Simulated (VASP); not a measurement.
# SrB2Ir2 (Fddd) in VASP: relaxation of cell and atoms with r2SCAN

Aim: the relaxation of cell and atoms of SrB2Ir2 with r2SCAN.

Everything below comes from runs of VASP 6.6.1. Logs are shortened: lines on timing, memory, paths and dates and some standing lists are left out, and cuts for length are marked.

### Step 1. The cell of the first run

The structure is orthorhombic, space group Fddd (No. 70). Conventional cell: a = 6.027 Å, b = 9.404 Å, c = 10.723 Å, α = 90.00°, β = 90.00°, γ = 90.00°. Within 4.0 Å of Sr (site symmetry 222) lie 10 B at 3.04 to 3.44 Å and 10 Ir at 3.07 to 3.97 Å and 4 Sr at 3.87 Å. Within 2.8 Å of B (site symmetry 2) lie 4 Ir at 2.10 to 2.17 Å. Ir (site symmetry 2) has 4 B at 2.10 to 2.17 Å and 3 Ir at 2.79 Å within 2.8 Å.

### Step 2. Relaxation of cell and atoms, r2SCAN

Contents of POSCAR:

```
SrB2Ir2
1.0
    0.0000000000      4.7020000000      5.3615000000
    3.0135000000      0.0000000000      5.3615000000
    3.0135000000      4.7020000000      0.0000000000
Sr B Ir
2 4 4
Direct
    0.7500000000      0.7500000000      0.7500000000
    0.5000000000      0.5000000000      0.5000000000
    0.0730000000      0.4270000000      0.0730000000
    0.4270000000      0.0730000000      0.4270000000
    0.1770000000      0.8230000000      0.1770000000
    0.8230000000      0.1770000000      0.8230000000
    0.1198000000      0.1198000000      0.3802000000
    0.3802000000      0.3802000000      0.1198000000
    0.1302000000      0.1302000000      0.8698000000
    0.8698000000      0.8698000000      0.1302000000
```

Contents of INCAR.step1:

```
PREC = Accurate
ENCUT = 600
ISMEAR = -1
SIGMA = 0.1
LREAL = F
LASPH = T
NELM = 80
GGA = PE
ALGO = Normal
EDIFF = 1E-4
LWAVE = T
LCHARG = F
KPAR = 4
```

Contents of INCAR.step2:

```
PREC = Accurate
ENCUT = 600
EDIFF = 1E-7
ISMEAR = -1
SIGMA = 0.1
LREAL = F
LASPH = T
NELM = 80
ALGO = Normal
ISIF = 3
LWAVE = F
LCHARG = F
METAGGA = R2SCAN
LMIXTAU = T
IBRION = 2
NSW = 80
EDIFFG = -0.01
ISTART = 1
KPAR = 4
```

Contents of KPOINTS:

```
Automatic mesh
0
Gamma
  5 5 5
```

Potentials or basis: VASP PAW PBE potentials, release 64 (Sr_sv, B, Ir).

Started as:

```
cat potpaw_PBE.64/Sr_sv/POTCAR potpaw_PBE.64/B/POTCAR potpaw_PBE.64/Ir/POTCAR > POTCAR
cp INCAR.step1 INCAR
mpirun -np 4 vasp_std > vasp.out
cp INCAR.step2 INCAR
mpirun -np 4 vasp_std > vasp.out
```

OUTCAR:

```text
PREC = Accurate
   ENCUT = 600
   EDIFF = 1E-7
   ISMEAR = -1
   LREAL = F
   LASPH = T
   NELM = 80
   ISIF = 3
   METAGGA = R2SCAN
   IBRION = 2
   NSW = 80
   EDIFFG = -0.01
   ISTART = 1

 ion  position               nearest neighbor table
   1  0.750  0.750  0.750-   3 3.04   4 3.04  10 3.07  10 3.07   9 3.07   9 3.07   6 3.15   5 3.15
                             5 3.15   6 3.15   8 3.32   7 3.32   8 3.32   7 3.32   3 3.44   3 3.44
   2  0.500  0.500  0.500-   5 3.04   6 3.04   8 3.07   7 3.07   7 3.07   8 3.07   4 3.15   3 3.15
                             3 3.15   4 3.15   9 3.32   9 3.32  10 3.32  10 3.32   6 3.44   5 3.44
   3  0.073  0.427  0.073-   9 2.10  10 2.10   7 2.17   8 2.17   1 3.04   2 3.15   2 3.15   1 3.44
                             1 3.44
   4  0.427  0.073  0.427-   9 2.10  10 2.10   7 2.17   8 2.17   1 3.04   2 3.15   2 3.15   1 3.44
                             1 3.44
   5  0.177  0.823  0.177-   7 2.10   8 2.10   9 2.17  10 2.17   2 3.04   1 3.15   1 3.15   2 3.44
                             2 3.44
   6  0.823  0.177  0.823-   7 2.10   8 2.10   9 2.17  10 2.17   2 3.04   1 3.15   1 3.15   2 3.44
                             2 3.44
   7  0.120  0.120  0.380-   5 2.10   6 2.10   3 2.17   4 2.17   8 2.79   9 2.79   9 2.79   2 3.07
                             2 3.07   1 3.32   1 3.32   1 3.97
   8  0.380  0.380  0.120-   5 2.10   6 2.10   3 2.17   4 2.17   7 2.79  10 2.79  10 2.79   2 3.07
                             2 3.07   1 3.32   1 3.32   1 3.97
   9  0.130  0.130  0.870-   3 2.10   4 2.10   5 2.17   6 2.17  10 2.79   7 2.79   7 2.79   1 3.07
                             1 3.07   2 3.32   2 3.32   2 3.97
  10  0.870  0.870  0.130-   3 2.10   4 2.10   5 2.17   6 2.17   9 2.79   8 2.79   8 2.79   1 3.07
                             1 3.07   2 3.32   2 3.32   2 3.97

  LATTYP: Found a face centered orthorhombic cell.
 ALAT       =     6.0270000000
 B/A-ratio  =     1.5603119296
 C/A-ratio  =     1.7791604447

  Lattice vectors:

 A1 = (   0.0000000000,   4.7020000000,   5.3615000000)
 A2 = (   3.0135000000,   0.0000000000,   5.3615000000)
 A3 = (   3.0135000000,   4.7020000000,   0.0000000000)

Analysis of symmetry for initial positions (statically):
=====================================================================
 Subroutine PRICEL returns:
 Original cell was already a primitive cell.

 Routine SETGRP: Setting up the symmetry group for a
 face centered orthorhombic supercell.

 Subroutine GETGRP returns: Found  8 space group operations
 (whereof  4 operations were pure point group operations)
 out of a pool of  8 trial point group operations.

The static configuration has the point symmetry D_2 .
 The point group associated with its full space group is D_2h.

Analysis of symmetry for dynamics (positions and initial velocities):
=====================================================================
 Subroutine PRICEL returns:
 Original cell was already a primitive cell.

 Routine SETGRP: Setting up the symmetry group for a
 face centered orthorhombic supercell.

 Subroutine GETGRP returns: Found  8 space group operations
 (whereof  4 operations were pure point group operations)
 out of a pool of  8 trial point group operations.

The dynamic configuration has the point symmetry D_2 .
 The point group associated with its full space group is D_2h.

 Subroutine INISYM returns: Found  8 space group operations
 (whereof  4 operations are pure point group operations),
 and found     1 'primitive' translations

----------------------------------------------------------------------------------------

                                     Primitive cell

  volume of cell :     151.9393

  direct lattice vectors                    reciprocal lattice vectors
     0.000000000  4.702000000  5.361500000    -0.165920027  0.106337729  0.093257484
     3.013500000  0.000000000  5.361500000     0.165920027 -0.106337729  0.093257484
     3.013500000  4.702000000  0.000000000     0.165920027  0.106337729 -0.093257484

  length of vectors
     7.131233151  6.150354827  5.584799571     0.218023224  0.218023224  0.218023224

  position of ions in fractional coordinates (direct lattice)
     0.750000000  0.750000000  0.750000000
     0.500000000  0.500000000  0.500000000
     0.073000000  0.427000000  0.073000000
     0.427000000  0.073000000  0.427000000
     0.177000000  0.823000000  0.177000000
     0.823000000  0.177000000  0.823000000
     0.119800000  0.119800000  0.380200000
[... 24 lines left out ...]

 Generating k-lattice:

  Cartesian coordinates                     Fractional coordinates (reciprocal lattice)
    -0.033184005  0.021267546  0.018651497     0.200000000 -0.000000000 -0.000000000
     0.033184005 -0.021267546  0.018651497     0.000000000  0.200000000  0.000000000
     0.033184005  0.021267546 -0.018651497     0.000000000  0.000000000  0.200000000

  Length of vectors
     0.043604645  0.043604645  0.043604645

  Shift w.r.t. Gamma in fractional coordinates (k-lattice)
     0.000000000  0.000000000  0.000000000

 Subroutine IBZKPT returns following result:
 ===========================================

 Found     27 irreducible k-points:

 Following reciprocal coordinates:
            Coordinates               Weight
  0.000000  0.000000  0.000000      1.000000
  0.200000  0.000000 -0.000000      8.000000
  0.400000 -0.000000 -0.000000      8.000000
  0.200000  0.200000  0.000000      2.000000
  0.400000  0.200000 -0.000000      8.000000
 -0.400000  0.200000  0.000000      8.000000
[... 16 lines left out ...]
 -0.400000  0.000000  0.400000      4.000000
 -0.400000  0.200000  0.400000      4.000000
 [... further k-points ...]
   k-points           NKPTS =     27   k-points in BZ     NKDIM =     27   number of bands    NBANDS=     40
   number of dos      NEDOS =    301   number of ions     NIONS =     10
   total plane-waves  NPLWV = 144000
   dimension x,y,z NGX =    60 NGY =   50 NGZ =   48
   dimension x,y,z NGXF=   120 NGYF=  100 NGZF=   96
   ions per type =               2   4   4
   NGX,Y,Z   is equivalent  to a cutoff of  13.99, 13.52, 14.29 a.u.
   NGXF,Y,Z  is equivalent  to a cutoff of  27.97, 27.03, 28.58 a.u.
 SYSTEM =  unknown system
   PREC   = accura    normal or accurate (medium, high low for compatibility)
   ISTART =      1    job   : 0-new  1-cont  2-samecut
   ICHARG =      0    charge: 1-file 2-atom 10-const
   ISPIN  =      1    spin polarized calculation?
   LNONCOLLINEAR =      F non collinear calculations
   LSORBIT =      F    spin-orbit coupling
   LASPH  =      T    aspherical Exc in radial PAW
   ENCUT  =  600.0 eV  44.10 Ry    6.64 a.u.  14.24 12.28 11.15*2*pi/ulx,y,z
   NELM   =     80;   NELMIN=  2; NELMDL=  0     # of ELM steps
   EDIFF  = 0.1E-06   stopping-criterion for ELM
   LREAL  =      F    real-space projection
   EDIFFG = -.1E-01   stopping-criterion for IOM
   NSW    =     80    number of steps for IOM
   IBRION =      2    ionic relax: 0-MD 1-quasi-New 2-CG
   NFREE  =      1    steps in history (QN), initial steepest desc. (CG)
   ISIF   =      3    stress and relaxation
   ISYM   =      2    0-nonsym 1-usesym 2-fastsym
   POTIM  = 0.5000    time-step for ionic-motion
   TEBEG  =    0.0;   TEEND  =   0.0 temperature during run
   PSTRESS=    0.0 pullay stress
   NELECT =      68.0000    total number of electrons
   NUPDOWN=      -1.0000    fix difference up-down
   EMIN   =  10.00;   EMAX   =-10.00  energy-range for DOS
   EFERMI =   0.00;   METHOD = LEGACY
   ISMEAR =    -1;   SIGMA  =   0.10  broadening in eV -4-tet -1-fermi 0-gaus
   EFERMI_NEDOS =   21; number of points for ismear=-14 and -15
   IALGO  =     38    algorithm
   IMIX   =      4    mixing-type and parameters
     AMIX     =   0.40;   BMIX     =  1.00
     AMIX_MAG =   1.60;   BMIX_MAG =  1.00
  volume/ion in A,a.u.               =      15.19       102.53
  Fermi-wavevector in a.u.,A,eV,Ry     =   1.252241  2.366391 21.335382  1.568106
  Thomas-Fermi vector in A             =   2.386150
   LORBIT       =      0    0 simple, 1 ext, 2 COOP (PROOUT), +10 PAW based schemes
   METAGGA = R2SCAN    functional components
   LHFCALC =     F    Hartree Fock is set to
   AEXX    =    0.0000 exact exchange contribution
   IVDW    =     0    specifies the selected vdW correction
   LEPSILON=     F    determine dielectric tensor
   LRPA    =     F    only Hartree local field effects (RPA)
 conjugate gradient relaxation of ions
 non-spin polarized calculation
  energy-cutoff  :      600.00
  volume of cell :      151.94
 maximum number of plane-waves:      5090
 NGX is ok and might be reduce to    60
   NGX = 29   NGY = 25   NGZ = 23

--------------------------------------- Ionic step        1  -------------------------------------------

 number of electron      68.0000001 magnetization

 Free energy of the ion-electron system (eV)
  ---------------------------------------------------
  ext. energy  EPLUGINS =         0.00000000
  ---------------------------------------------------
  free energy    TOTEN  =      -276.35987992 eV

  energy without entropy =     -276.31540752  energy(sigma->0) =     -276.33764372

------------------------ aborting loop because EDIFF is reached ----------------------------------------

  FORCE on cell =-STRESS in cart. coord.  units (eV):
  Direction    XX          YY          ZZ          XY          YZ          ZX
  --------------------------------------------------------------------------------------
  -------------------------------------------------------------------------------------
  Total        2.3200355      1.3648839      1.2658654      0.0000000      0.0000000      0.0000000
  in kB       24.4644294     14.3924971     13.3483621      0.0000000      0.0000000      0.0000000
  external PRESSURE =      17.4017629 kB  Pullay stress =       0.0000000 kB
[... 339 lines left out ...]
--------------------------------------- Ionic step        9  -------------------------------------------

 number of electron      68.0000000 magnetization

 Free energy of the ion-electron system (eV)
  ---------------------------------------------------
  ext. energy  EPLUGINS =         0.00000000
  ---------------------------------------------------
  free energy    TOTEN  =      -276.38707018 eV

  energy without entropy =     -276.34333300  energy(sigma->0) =     -276.36520159

 E-fermi :   6.0160     XC(G=0): -12.1870

 val. band max:        5.8748928027   @ k =   0.4000  -0.2000   0.2000
 cond. band min:       6.0266543791   @ k =   0.2000   0.0000   0.2000
 fundamental gap:      0.1517615764
 Fermi energy:         6.0159989818

 k-point     1 :       0.0000    0.0000    0.0000
  band No.  band energies     occupation
      1     -30.2631      2.00000
      2     -30.2259      2.00000
      3     -11.9264      2.00000
      4     -11.8446      2.00000
      5     -11.7788      2.00000
      6     -11.7447      2.00000
[... 1021 lines left out ...]
     39       9.1561      0.00000
     40       9.2310      0.00000

 [... further k-points ...]

------------------------ aborting loop because EDIFF is reached ----------------------------------------

  FORCE on cell =-STRESS in cart. coord.  units (eV):
  Direction    XX          YY          ZZ          XY          YZ          ZX
  --------------------------------------------------------------------------------------
  -------------------------------------------------------------------------------------
  Total        0.0323803      0.0619917      0.0375016      0.0000000      0.0000000      0.0000000
  in kB        0.3375481      0.6462326      0.3909353      0.0000000      0.0000000      0.0000000
  external PRESSURE =       0.4582386 kB  Pullay stress =       0.0000000 kB
[... 25 lines left out ...]
  FREE ENERGIE OF THE ION-ELECTRON SYSTEM (eV)
  ---------------------------------------------------
  free  energy   TOTEN  =      -276.3870701815 eV

  energy  without entropy=     -276.3433330023  energy(sigma->0) =     -276.36520159

 reached required accuracy - stopping structural energy minimisation
```

Wall time 37 min (4 MPI ranks of Intel Xeon Platinum 8488C (Sapphire Rapids), shared host); peak memory 0.55 GiB.

Results:

```
Free energy                           : -276.3871 eV
Relaxed volume                        : 15.37 Å³/atom
Relaxed cell                          : a = 7.141 Å, b = 6.164 Å, c = 5.610 Å, α = 74.51°, β = 56.29°, γ = 49.21°
Space group after relaxing (to 0.1 Å) : Fddd (No. 70)
Energy gained by relaxing             : 2.7 meV/atom
Ionic steps                           : 9
Pressure after relaxing               : 0.0 GPa
Largest force after relaxing          : 0.003 eV/Å
Band gap on the k mesh                : zero (bands 34 and 35 overlap by 0.57 eV)
```

Forces on the atoms (eV/Å):
```
Sr   0.000  0.000  0.000
Sr   0.000  0.000  0.000
B    0.000 -0.001  0.000
B    0.000  0.001  0.000
B    0.000  0.001  0.000
B    0.000 -0.001  0.000
Ir   0.000  0.000  0.003
Ir   0.000  0.000 -0.003
Ir   0.000  0.000 -0.003
Ir   0.000  0.000  0.003
```

The path:
```tsv
step	energy change (eV)	largest force (eV/Å)	pressure (GPa)	volume (Å³)
1	0.0000	0.2813	1.74	151.94
2	-0.0069	0.1844	-2.35	155.60
3	-0.0162	0.2243	-0.63	154.00
4	-0.0257	0.0946	-0.07	153.75
5	-0.0260	0.1045	0.06	153.69
6	-0.0271	0.0223	-0.05	153.77
7	-0.0271	0.0069	-0.04	153.76
8	-0.0271	0.0084	-0.04	153.77
9	-0.0272	0.0031	0.05	153.69
```

Final structure:
```cif
data_structure
_symmetry_space_group_name_H-M 'P 1'
_symmetry_Int_Tables_number 1
_cell_length_a 7.1407
_cell_length_b 6.1637
_cell_length_c 5.6099
_cell_angle_alpha 74.507
_cell_angle_beta 56.286
_cell_angle_gamma 49.207
_cell_volume 153.69
loop_
_atom_site_label
_atom_site_type_symbol
_atom_site_fract_x
_atom_site_fract_y
_atom_site_fract_z
_atom_site_occupancy
Sr1 Sr 0.75000 0.75000 0.75000 1
Sr2 Sr 0.50000 0.50000 0.50000 1
B1 B 0.07585 0.42415 0.07585 1
B2 B 0.42415 0.07585 0.42415 1
B3 B 0.17415 0.82585 0.17415 1
B4 B 0.82585 0.17415 0.82585 1
Ir1 Ir 0.11900 0.11900 0.38100 1
Ir2 Ir 0.38100 0.38100 0.11900 1
Ir3 Ir 0.13100 0.13100 0.86900 1
Ir4 Ir 0.86900 0.86900 0.13100 1
```

Caveat: the PAW data sets were made with another functional, which shifts forces and pressure a little; spin-orbit coupling is left out, which moves the levels of the heavy elements. Zero-point motion and thermal expansion aren't in these numbers.

The gap in the log of VASP goes by the Fermi energy; the results here count the filled bands.